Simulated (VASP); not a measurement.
## TbSI under changes of volume

One of the cells (31.255 Å³/atom); the others are scaled copies at fixed shape and fractional positions:

```xyz
3
Lattice="4.5852 0.0000 0.0000 -2.2926 3.9709 0.0000 0.0000 0.0000 5.1499" Properties=species:S:1:pos:R:3 pbc="T T T"
Tb    0.0000    0.0000    0.0000
I     2.2926    1.3236    2.5749
S     0.0000    2.6473    0.0000
```

The cell comes from a database or a generator and needn't be the stable form of this composition.

```yaml
Program: VASP 6.6.1
Functional: PBE
Potentials_or_basis: VASP PAW PBE potentials, release 64 (Tb, I, S)
Cutoff: 520 eV
k_mesh: 7 × 7 × 5
Occupations: fermi-dirac, width 0.05 eV
Spin: collinear spin, ferromagnetic start
Starting_moments: "[6.0, 0.0, 0.0] μB"
```

```csv
volume (Å³/atom),energy over the lowest point (meV/atom),pressure (GPa)
28.804,21.04,3.5
29.417,9.80,2.4
30.029,2.78,1.3
31.255,0.00,-0.5
31.868,?,?
32.481,9.74,-2.0
```

Problem. What does the run at 31.868 Å³/atom give?

Solution. Energy over the lowest point 3.47 meV/atom; pressure -1.3 GPa.

Worked out: A Birch-Murnaghan fit of order 3 (a polynomial in V^(-2/3)) to the other rows has its minimum at 30.88 Å³/atom with B0 = V·E''(V) = 44 GPa and B' = 4.2 at fixed shape and positions, which overstates the stiffness. It gives 3.46 meV/atom at 31.868 Å³/atom, against the run's 3.47, and -dE/dV = -1.3 GPa, against -1.3.

Energies are extrapolated to zero smearing.

Caveats: the magnetic or orbital state may not be the lowest; without U or exact exchange the f levels are misplaced, which can close gaps and shift moments and volumes.

Timing: 6 timed runs behind this (PBE equation of state; inputs of 3 atoms) took 3.6 to 5.8 min of wall time each (median 4 min), on one MPI rank of Intel Xeon 6975P-C (Granite Rapids). Launch command: `mpirun -np 1 vasp_std > vasp.out`. The hosts were shared with other jobs.
